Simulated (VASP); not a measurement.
# CaSe (P1) in VASP: a series of runs

Runs on CaSe. Level: PBE. Tasks: single point.

Program: VASP 6.6.1. These are calculated values, not measurements. Logs are shortened: lines on timing, memory, paths and dates and some standing lists are left out, and cuts for length are marked.

## 1. The cell of the first run

The typed cell holds 4 atoms: a = 8.361 Å, b = 4.180 Å, c = 4.180 Å, α = 60.00°, β = 60.00°, γ = 60.00°.

## 2. Single point, PBE

INCAR reads:

```
SYSTEM = CaSe
PREC = Accurate
ENCUT = 520
EDIFF = 1E-6
ISMEAR = -1
SIGMA = 0.08
LREAL = .False.
LASPH = .True.
NELM = 80
ALGO = Normal
ISIF = 2
LWAVE = .False.
LCHARG = .False.
GGA = PE
NBANDS = 24
```

KPOINTS reads:

```
Automatic mesh
0
Gamma
  3 6 6
  0 0 0
```

POSCAR reads:

```
CaSe
1.0
    0.0000000000      5.9120000000      5.9120000000
    2.9560000000      0.0000000000      2.9560000000
    2.9560000000      2.9560000000      0.0000000000
Ca Se
2 2
Direct
    0.0006710927      0.0662271651     -0.0383015900
    0.5142549053     -0.0026393775      0.0048937754
    0.2346669486      0.4723717862      0.5219252368
    0.7577581191      0.4953572395      0.4950294317
```

Potentials or basis: VASP PAW PBE potentials, release 64 (Ca_sv, Se).

Launch:

```
$ cat potpaw_PBE.64/Ca_sv/POTCAR potpaw_PBE.64/Se/POTCAR > POTCAR
$ mpirun -np 1 vasp_std > vasp.out
```

OUTCAR:

```text
SYSTEM = CaSe
   PREC = Accurate
   ENCUT = 520
   EDIFF = 1E-6
   ISMEAR = -1
   LREAL = .False.
   LASPH = .True.
   NELM = 80
   ISIF = 2
   GGA = PE

 ion  position               nearest neighbor table
   1  0.001  0.066  0.962-   3 2.59   4 2.82   4 2.85
   2  0.514  0.997  0.005-   4 2.89   4 2.91   3 2.95
   3  0.235  0.472  0.522-   1 2.59   2 2.95
   4  0.758  0.495  0.495-   1 2.82   1 2.85   2 2.89   2 2.91

  LATTYP: Found a trigonal (rhomboedric) cell.
 ALAT       =     7.2406916797
 COS(alpha) =     0.8333333333

  Lattice vectors:

 A1 = (   2.9560000000,  -2.9560000000,  -5.9120000000)
 A2 = (   5.9120000000,  -2.9560000000,  -2.9560000000)
 A3 = (   2.9560000000,  -5.9120000000,  -2.9560000000)

Analysis of symmetry for initial positions (statically):
=====================================================================
 Subroutine PRICEL returns:
 Original cell was already a primitive cell.

 Routine SETGRP: Setting up the symmetry group for a
 trigonal (rhombohedral) supercell.

 Subroutine GETGRP returns: Found  1 space group operations
 (whereof  1 operations were pure point group operations)
 out of a pool of 12 trial point group operations.

The static configuration has the point symmetry C_1 .

Analysis of symmetry for dynamics (positions and initial velocities):
=====================================================================
 Subroutine PRICEL returns:
 Original cell was already a primitive cell.

 Routine SETGRP: Setting up the symmetry group for a
 trigonal (rhombohedral) supercell.

 Subroutine GETGRP returns: Found  1 space group operations
 (whereof  1 operations were pure point group operations)
 out of a pool of 12 trial point group operations.

The dynamic configuration has the point symmetry C_1 .

 Subroutine INISYM returns: Found  1 space group operations
 (whereof  1 operations are pure point group operations),
 and found     1 'primitive' translations

----------------------------------------------------------------------------------------

                                     Primitive cell

  volume of cell :     103.3174

  direct lattice vectors                    reciprocal lattice vectors
     0.000000000  5.912000000  5.912000000    -0.084573748  0.084573748  0.084573748
     2.956000000  0.000000000  2.956000000     0.169147497 -0.169147497  0.169147497
     2.956000000  2.956000000  0.000000000     0.169147497  0.169147497 -0.169147497

  length of vectors
     8.360830581  4.180415290  4.180415290     0.146486029  0.292972058  0.292972058

  position of ions in fractional coordinates (direct lattice)
     0.000671093  0.066227165  0.961698410
     0.514254905  0.997360622  0.004893775
     0.234666949  0.472371786  0.521925237
     0.757758119  0.495357240  0.495029432

  ion indices of the primitive-cell ions
   primitive index   ion index
                 1           1
                 2           2
                 3           3
                 4           4

----------------------------------------------------------------------------------------

 KPOINTS: Automatic mesh

Automatic generation of k-mesh.
 Grid dimensions read from file:
 generate k-points for:    3    6    6

 Generating k-lattice:

  Cartesian coordinates                     Fractional coordinates (reciprocal lattice)
    -0.028191249  0.028191249  0.028191249     0.333333333  0.000000000  0.000000000
     0.028191249 -0.028191249  0.028191249     0.000000000  0.166666667  0.000000000
     0.028191249  0.028191249 -0.028191249     0.000000000  0.000000000  0.166666667

  Length of vectors
     0.048828676  0.048828676  0.048828676

  Shift w.r.t. Gamma in fractional coordinates (k-lattice)
     0.000000000  0.000000000  0.000000000

 -----------------------------------------------------------------------------
|                                                                             |
|           W    W    AA    RRRRR   N    N  II  N    N   GGGG   !!!           |
|           W    W   A  A   R    R  NN   N  II  NN   N  G    G  !!!           |
|           W    W  A    A  R    R  N N  N  II  N N  N  G       !!!           |
|           W WW W  AAAAAA  RRRRR   N  N N  II  N  N N  G  GGG   !            |
|           WW  WW  A    A  R   R   N   NN  II  N   NN  G    G                |
|           W    W  A    A  R    R  N    N  II  N    N   GGGG   !!!           |
|                                                                             |
|     Your reciprocal lattice and k-lattice belong to different lattice       |
|     classes:                                                                |
|                                                                             |
|        The reciprocal lattice is rhombohedral (trigonal),                   |
|        whereas your k-lattice is body-centered cubic.                       |
|                                                                             |
|     Results are often still useful ...                                      |
|                                                                             |
 -----------------------------------------------------------------------------

 Subroutine IBZKPT returns following result:
 ===========================================

 Found     56 irreducible k-points:

 Following reciprocal coordinates:
            Coordinates               Weight
  0.000000  0.000000  0.000000      1.000000
  0.333333  0.000000  0.000000      2.000000
  0.000000  0.166667  0.000000      2.000000
  0.000000  0.000000 -0.166667      2.000000
  0.333333  0.166667  0.166667      2.000000
  0.333333  0.166667  0.000000      2.000000
[... 16 lines left out ...]
  0.000000  0.500000  0.500000      1.000000
  0.333333  0.500000  0.000000      2.000000
 [... further k-points ...]
   k-points           NKPTS =     56   k-points in BZ     NKDIM =     56   number of bands    NBANDS=     24
   number of dos      NEDOS =    301   number of ions     NIONS =      4
   total plane-waves  NPLWV =  65536
   dimension x,y,z NGX =    64 NGY =   32 NGZ =   32
   dimension x,y,z NGXF=   128 NGYF=   64 NGZF=   64
   ions per type =               2   2
   NGX,Y,Z   is equivalent  to a cutoff of  12.73, 12.73, 12.73 a.u.
   NGXF,Y,Z  is equivalent  to a cutoff of  25.45, 25.45, 25.45 a.u.
 SYSTEM =  CaSe
   PREC   = accura    normal or accurate (medium, high low for compatibility)
   ISTART =      0    job   : 0-new  1-cont  2-samecut
   ICHARG =      2    charge: 1-file 2-atom 10-const
   ISPIN  =      1    spin polarized calculation?
   LNONCOLLINEAR =      F non collinear calculations
   LSORBIT =      F    spin-orbit coupling
   LASPH  =      T    aspherical Exc in radial PAW
   ENCUT  =  520.0 eV  38.22 Ry    6.18 a.u.  15.55  7.77  7.77*2*pi/ulx,y,z
   NELM   =     80;   NELMIN=  2; NELMDL= -5     # of ELM steps
   EDIFF  = 0.1E-05   stopping-criterion for ELM
   LREAL  =      F    real-space projection
   EDIFFG = 0.1E-04   stopping-criterion for IOM
   NSW    =      0    number of steps for IOM
   IBRION =     -1    ionic relax: 0-MD 1-quasi-New 2-CG
   NFREE  =      0    steps in history (QN), initial steepest desc. (CG)
   ISIF   =      2    stress and relaxation
   ISYM   =      2    0-nonsym 1-usesym 2-fastsym
   POTIM  = 0.5000    time-step for ionic-motion
   TEBEG  =    0.0;   TEEND  =   0.0 temperature during run
   PSTRESS=    0.0 pullay stress
   NELECT =      32.0000    total number of electrons
   NUPDOWN=      -1.0000    fix difference up-down
   EMIN   =  10.00;   EMAX   =-10.00  energy-range for DOS
   EFERMI =   0.00;   METHOD = LEGACY
   ISMEAR =    -1;   SIGMA  =   0.08  broadening in eV -4-tet -1-fermi 0-gaus
   EFERMI_NEDOS =   21; number of points for ismear=-14 and -15
   IALGO  =     38    algorithm
   IMIX   =      4    mixing-type and parameters
     AMIX     =   0.40;   BMIX     =  1.00
     AMIX_MAG =   1.60;   BMIX_MAG =  1.00
  volume/ion in A,a.u.               =      25.83       174.30
  Fermi-wavevector in a.u.,A,eV,Ry     =   1.107645  2.093145 16.692666  1.226876
  Thomas-Fermi vector in A             =   2.244161
   LORBIT       =      0    0 simple, 1 ext, 2 COOP (PROOUT), +10 PAW based schemes
   GGA     = PE    functional components
   LHFCALC =     F    Hartree Fock is set to
   AEXX    =    0.0000 exact exchange contribution
   IVDW    =     0    specifies the selected vdW correction
   LEPSILON=     F    determine dielectric tensor
   LRPA    =     F    only Hartree local field effects (RPA)
 non-spin polarized calculation
  energy-cutoff  :      520.00
  volume of cell :      103.32
 maximum number of plane-waves:      2815
 NGX is ok and might be reduce to    64
   NGX = 31   NGY = 15   NGZ = 15

 number of electron      32.0000000 magnetization

 Free energy of the ion-electron system (eV)
  ---------------------------------------------------
  ext. energy  EPLUGINS =         0.00000000
  ---------------------------------------------------
  free energy    TOTEN  =       -18.59894127 eV

  energy without entropy =      -18.59894109  energy(sigma->0) =      -18.59894118

 E-fermi :   3.4707     XC(G=0):  -9.1454

 val. band max:        2.4072518362   @ k =   0.0000   0.0000   0.0000
 cond. band min:       4.4941906350   @ k =   0.0000   0.5000   0.0000
 fundamental gap:      2.0869387987
 Fermi energy:         3.4707497622

 k-point     1 :       0.0000    0.0000    0.0000
  band No.  band energies     occupation
      1     -37.4760      2.00000
      2     -37.0024      2.00000
      3     -18.5225      2.00000
      4     -18.4775      2.00000
      5     -18.4681      2.00000
      6     -18.1052      2.00000
[... 16 lines left out ...]
     23       7.1244      0.00000
     24       7.8471      0.00000

 k-point     2 :       0.3333    0.0000    0.0000
  band No.  band energies     occupation
      1     -37.4760      2.00000
      2     -37.0024      2.00000
      3     -18.5164      2.00000
      4     -18.4775      2.00000
      5     -18.4681      2.00000
      6     -18.1124      2.00000
[... 16 lines left out ...]
     23       7.4075      0.00000
     24       7.6252      0.00000
[... 565 lines left out ...]
     23       7.9884      0.00000
     24       8.4989      0.00000

 k-point    24 :       0.3333    0.5000    0.0000
  band No.  band energies     occupation
      1     -37.4717      2.00000
      2     -36.9974      2.00000
      3     -18.5533      2.00000
      4     -18.4944      2.00000
      5     -18.4839      2.00000
      6     -18.1456      2.00000
[... 16 lines left out ...]
     23       8.1710      0.00000
     24       8.3770      0.00000

 [... further k-points ...]
[... 5 lines left out ...]
  --------------------------------------------------------------------------------------
  -------------------------------------------------------------------------------------
  Total        0.9733001      1.2396136      3.5593091      0.0349436      0.1335099     -0.1973115
  in kB       15.0932960     19.2231100     55.1954155      0.5418816      2.0703837     -3.0597764
  external PRESSURE =      29.8372738 kB  Pullay stress =       0.0000000 kB

 VOLUME and BASIS-vectors are now :
 -----------------------------------------------------------------------------
  energy-cutoff  :      520.00
  volume of cell :      103.32
      direct lattice vectors                 reciprocal lattice vectors
     0.000000000  5.912000000  5.912000000    -0.084573748  0.084573748  0.084573748
     2.956000000  0.000000000  2.956000000     0.169147497 -0.169147497  0.169147497
     2.956000000  2.956000000  0.000000000     0.169147497  0.169147497 -0.169147497

 POSITION                                       TOTAL-FORCE (eV/Angst)
 -----------------------------------------------------------------------------------
      3.03855      2.84675      0.19974        -0.452877      0.552459     -1.479580
      2.96266      3.05474      5.98847         0.089781     -0.458456     -0.421877
      2.93914      2.93016      2.78368        -0.039257      0.237524      1.904604
      2.92758      5.94317      5.94414         0.402352     -0.331528     -0.003147
 -----------------------------------------------------------------------------------
    total drift:                                0.000103     -0.000051      0.000316

  FREE ENERGIE OF THE ION-ELECTRON SYSTEM (eV)
  ---------------------------------------------------
  free  energy   TOTEN  =       -18.5989412690 eV

  energy  without entropy=      -18.5989410935  energy(sigma->0) =      -18.59894118
```

Wall time 3.1 min (1 thread of AMD EPYC 7R43 (Zen 3), shared host); peak memory 0.26 GiB.

Results:

```yaml
Free_energy: -18.5989 eV
Pressure: 3.0 GPa
Largest_force: 1.920 eV/Å
Band_gap_on_the_k_mesh: 2.09 eV, indirect (least direct gap 2.84 eV)
```

Forces in eV/Å, atoms in the order of the input:
```
Ca  -0.453  0.552 -1.480
Ca   0.090 -0.458 -0.422
Se  -0.039  0.238  1.905
Se   0.402 -0.332 -0.003
```

Stress tensor (GPa, compression positive):
```
 1.51  0.05 -0.31
 0.05  1.92  0.21
-0.31  0.21  5.52
```

Caveat: forces of over 1 eV/Å act on the atoms, so gaps and moduli don't describe the material at rest.

## 3. Single point, PBE

INCAR, as its differences from that of step 2:

```diff
@@ -8,3 +8,3 @@
 LASPH = .True.
-NELM = 80
+NELM = 60
 ALGO = Normal
```

KPOINTS is that of step 2.

POSCAR reads:

```
CaSe
1.0
    0.0000000000      5.9120000000      5.9120000000
    2.9560000000      0.0000000000      2.9560000000
    2.9560000000      2.9560000000      0.0000000000
Ca Se
2 2
Direct
   -0.0010367050      0.0719648173     -0.0406488498
    0.5157005244     -0.0025888024      0.0081107916
    0.2330331529      0.4675037212      0.5235629229
    0.7595248647      0.4972878890      0.4929502706
```

Potentials or basis: VASP PAW PBE potentials, release 64 (Ca_sv, Se).

Launch:

```
$ cat potpaw_PBE.64/Ca_sv/POTCAR potpaw_PBE.64/Se/POTCAR > POTCAR
$ mpirun -np 1 vasp_std > vasp.out
```

Run time: 3.3 min. Hardware: 1 thread of AMD EPYC 7R43 (Zen 3), shared host; peak memory 0.27 GiB.

The run converged. Its results:

| Quantity | Value |
| --- | --- |
| Free energy | -18.5088 eV |
| Pressure | 3.3 GPa |
| Largest force | 2.198 eV/Å |
| Band gap on the k mesh | 2.09 eV, indirect (least direct gap 2.82 eV) |

Forces in eV/Å, atoms in the order of the input:
```
Ca  -0.505  0.652 -1.669
Ca   0.083 -0.545 -0.447
Se  -0.033  0.281  2.179
Se   0.454 -0.388 -0.064
```

Stress tensor (GPa, compression positive):
```
 1.60  0.07 -0.40
 0.07  2.19  0.27
-0.40  0.27  6.25
```

Levels at points of the mesh, in eV from the valence-band top:
```
           k point  band 14  band 15  band 16  band 17  band 18  band 19
(0.00, 0.00, 0.00)    -0.10    -0.07     0.00     3.32     3.67     3.86
(0.00, 0.50, 0.00)    -1.20    -0.90    -0.73     2.09     4.45     5.03
(0.00, 0.00, 0.50)    -1.15    -0.92    -0.87     2.24     4.32     4.96
(0.00, 0.50, 0.50)    -1.18    -0.89    -0.83     2.22     4.32     4.96
```

Caveat: forces of over 1 eV/Å act on the atoms, so gaps and moduli don't describe the material at rest. PBE gaps usually lie below the measured ones, often by a third to a half.
